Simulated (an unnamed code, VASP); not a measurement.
# Cross-check of TaC between VASP and the unnamed code, part 3 of 3

One calculation is typed for both programs; each brings its own data sets. How far apart do they land? The cell is taken from a series of runs on this material, whose earlier steps may have relaxed, scaled, displaced or heated it; both programs get it as it stands.

VASP 6.6.1 and the unnamed code.

So far: The starting structure; the unnamed code: zone-centre phonons, LDA, pair 1; VASP: zone-centre phonons, LDA, pair 1; Comparison.

## (5) the unnamed code: zone-centre phonons, LDA, pair 2

Level of this step: the unnamed code beside VASP: Kohn-Sham DFT, plane waves, LDA (unnamed code).

Second derivatives magnify differences that forces hide, and they need a tight electronic threshold. The cell compared in this pair holds 21.33 Å³, against 21.17 Å³ for the pair before.

The cell is taken from a series of runs on this material, whose earlier steps may have relaxed, scaled, displaced or heated it; both programs get it as it stands.

File input.yaml:

```yaml
crystal:
  lattice:
    - [0.0, 2.2094122709, 2.1848155377]
    - [2.2094122709, 0.0, 2.1848155377]
    - [2.2094122709, 2.2094122709, 0.0]
  atoms:
    - { symbol: C, position: [0.5, 0.5, 0.5] }
    - { symbol: Ta, position: [0.0, 0.0, 0.0] }
kpoints:
  mp_grid: { grid: [16, 16, 16] }
hamiltonian:
  xc: lda
  pseudopotentials: { kind: paw, paw: { folder: soft_1 }, xc_functional: pbe }
scf:
  occupations: { method: methfessel_paxton, width: 0.2 }
output:
  eigenvalues: true
phonons:
  method: dfpt
```

Launch:

```
$ dft run input.yaml --threads 4 --pin off --max-ram 10240MiB --backend cpu --events-out ev --progress --plain --runs-dir out
```

Numbers of over 12 decimals in the logs are rounded to 6 here.

What it wrote:

```text
[...]
Crystal: 2 atoms, lattice volume = 21.330 Å³
Basis set: ecut = 420 eV, 411 PW (Γ), exchange–correlation on 48×48×48 points (8 copies of the dense FFT grid, shifted against one another)
Bands: 13, of which v1, the nominal top of the filled ones, is band 9 counted from 1 (8 counted from 0)
Symmetry: 16 space group operations
k-points: 621 of 4096 (irreducible under 8 space group operations)
[...]
k-point 2: bands = [... 5 lower, 17.2845, 17.7508, 17.8287, 19.5872, 19.6324, 20.6542, 23.1985, 23.3552, ... 4 higher]
  k-point 620: bands = [... 5 lower, 15.5633, 15.9010, 18.5643, 18.5643, 23.0872, 24.6253, 24.6253, 27.6845, ... 4 higher]
[...]
ASR residual: 1.436e-4 → 0.000e0 eV/Å²; symmetrization residual: 7.708e-7 eV/Å²
  ASR residual per site (eV/Å²): 1.44e-4 6.44e-5
  Γ frequencies (cm⁻¹): 0.00 0.00 0.00 567.63 567.63 611.44
[...]
[key lines of the parts left out:]
SCF converged after 8 iterations
Free energy (F): -9927.727974 eV
Fermi energy:    20.303973 eV
```

Wall time 20 s (4 threads of Arm Neoverse V1, shared host); peak memory 0.84 GiB.

## (6) VASP: zone-centre phonons, LDA, pair 2

The same cell, functional (in two slightly different forms), mesh and smearing now go to VASP, with its own data sets.

File INCAR:

```
SYSTEM = TaC
PREC = Accurate
ENCUT = 600
EDIFF = 1E-08
NELM = 120
ISMEAR = 1
SIGMA = 0.2
LREAL = .FALSE.
ALGO = Normal
GGA = CA
NBANDS = 13
LASPH = .TRUE.
LORBIT = 11
LWAVE = .FALSE.
LCHARG = .FALSE.
ISIF = 2
IBRION = 8
GGA_COMPAT = .FALSE.
KPAR = 2
```

File POSCAR:

```
TaC
1.0
    0.0000000000      2.2094122709      2.1848155377
    2.2094122709      0.0000000000      2.1848155377
    2.2094122709      2.2094122709      0.0000000000
C Ta
1 1
Direct
    0.5000000000      0.5000000000      0.5000000000
    0.0000000000      0.0000000000      0.0000000000
```

File KPOINTS:

```
Automatic mesh
0
Gamma
16 16 16
0 0 0
```

The projector-augmented-wave data sets are C and Ta_pv (LDA family, release 64).

Launch:

```
$ mpirun -np 2 vasp_std
```

What it wrote:

```text
[... set-up lines as in an earlier step ...]
 entering main loop
       N       E                     dE             d eps       ncg     rms          rms(c)
DAV:   1     0.867764390368E+02    0.86776E+02   -0.87112E+03  9074   0.126E+03
DAV:   2    -0.247419753447E+02   -0.11152E+03   -0.10634E+03 10796   0.319E+02
DAV:   3    -0.277544817990E+02   -0.30125E+01   -0.29734E+01 11263   0.467E+01
DAV:   4    -0.277792477677E+02   -0.24766E-01   -0.24739E-01 10069   0.432E+00
[...]
DAV:  13    -0.242857649115E+02    0.14043E-06   -0.12393E-07 11247   0.325E-03    0.360E-03
DAV:  14    -0.242857648531E+02    0.58463E-07   -0.16138E-07 10734   0.272E-03    0.261E-04
DAV:  15    -0.242857648525E+02    0.57980E-09   -0.41518E-09  5709   0.543E-04
   1 F= -.24285765E+02 E0= -.24286575E+02  d E =0.242905E-02
 Linear response reoptimize wavefunctions to high precision
DAV:   1    -0.242857648526E+02   -0.79353E-10   -0.34874E-10  6502   0.165E-04
 Linear response DOF=           4
 Linear response progress:
  Degree of freedom:   1/  4
[...]
RMM:  14    -0.166989313470E+00   -0.24327E-07   -0.10465E-08 28426   0.396E-05    0.327E-06
RMM:  15    -0.166989336463E+00   -0.22993E-07   -0.34456E-09 29775   0.285E-05    0.215E-06
RMM:  16    -0.166989338911E+00   -0.24477E-08   -0.24120E-09 22183   0.195E-05    0.228E-06
 first order change of Fermi-energy   0.16067E-04
 force on displaced ion       2 direction 1 : -13.448   0.000   0.000
 Linear response progress:
  Degree of freedom:   4/  4
       N       E                     dE             d eps       ncg     rms          rms(c)
RMM:   1    -0.137880248463E+00   -0.13788E+00    0.10930E+01  9436   0.260E+01
RMM:   2    -0.167514486986E+00   -0.29634E-01   -0.28776E-02 14399   0.159E+00    0.126E-01
RMM:   3    -0.166480745710E+00    0.10337E-02   -0.13553E-03 16401   0.260E-01    0.614E-02
RMM:   4    -0.165759984026E+00    0.72076E-03   -0.23684E-04 17495   0.114E-01    0.216E-02
[...]
RMM:  14    -0.165544812903E+00   -0.69079E-08    0.10095E-07 13992   0.445E-05    0.461E-06
RMM:  15    -0.165544846103E+00   -0.33200E-07    0.53024E-08 16427   0.330E-05    0.279E-06
RMM:  16    -0.165544845003E+00    0.11000E-08    0.37387E-08 12038   0.219E-05    0.318E-06
 first order change of Fermi-energy   0.19747E-03
 force on displaced ion       2 direction 3 :   0.000   0.000 -15.589
 Linear response finished
```

Parts of OUTCAR (step 6):

```text
  Total        0.2347142      0.2347142      1.4134158      0.0000000     -0.0000000      0.0000000
  in kB       17.6299725     17.6299725    106.1652137      0.0000000     -0.0000000      0.0000000
  external PRESSURE =      47.1417196 kB  Pullay stress =       0.0000000 kB

 POSITION                                       TOTAL-FORCE (eV/Angst)
 -----------------------------------------------------------------------------------
      2.20941      2.20941      2.18482         0.000000      0.000000      0.000000
      0.00000      0.00000      0.00000         0.000000     -0.000000      0.000000
 -----------------------------------------------------------------------------------
    total drift:                                0.000000      0.000000      0.000000

[... 1 part as in an earlier step ...]

[... 1 further part left out ...]
```

## (7) Comparison

What differs besides the data sets and the points named for the pairs above, as far as they apply: the data sets hold 17 valence electrons in the unnamed code (on its PAW soft_1 files) and 15 in VASP. Total energies have different zeros and are not compared.

Both answers:

```
                  quantity  unnamed  VASP  difference
optical mode 1 to 2 (cm⁻¹)   567.6  569.8     -0.39 %
     optical mode 3 (cm⁻¹)   611.4  613.5     -0.33 %
```

Modes are paired by rising frequency, not by their patterns, so a pair may set unlike modes beside each other; they are those without the splitting of longitudinal modes.

## (8) Outcome

```yaml
r_m_s_difference_of_the_optical_zone_centre_modes_each_program_s_sorted_by_frequency_zone_centre_phonons_lda_pair_1: 2.2 cm⁻¹
r_m_s_difference_of_the_optical_zone_centre_modes_each_program_s_sorted_by_frequency_zone_centre_phonons_lda_pair_2: 2.2 cm⁻¹
```

What this shows: The r.m.s. difference of the optical zone-centre modes, each program's sorted by frequency is 2.2 cm⁻¹ (zone-centre phonons, LDA, pair 1). The data sets hold unlike numbers of valence electrons (17 in the unnamed code and 15 in VASP), so part of the differences may come from the potentials. Such differences can come from data sets, numerical settings and the points named under the comparisons, not from the functional's error against experiment.

[Lines on the potential files, build, host, timing and source positions are cut from VASP's logs without a mark.]

[Logs are printed without paths, hosts, clocks, repeated set-up lines and the standing remarks that a program may print on its own settings, such as how far it seeks lower states.]

[Hosts, paths, dates, database ids (printed as entryN), source tags and the programs' standing remarks are cut or masked in the printed files.]

[VASP runs that did not converge can be left out without a line of their own.]
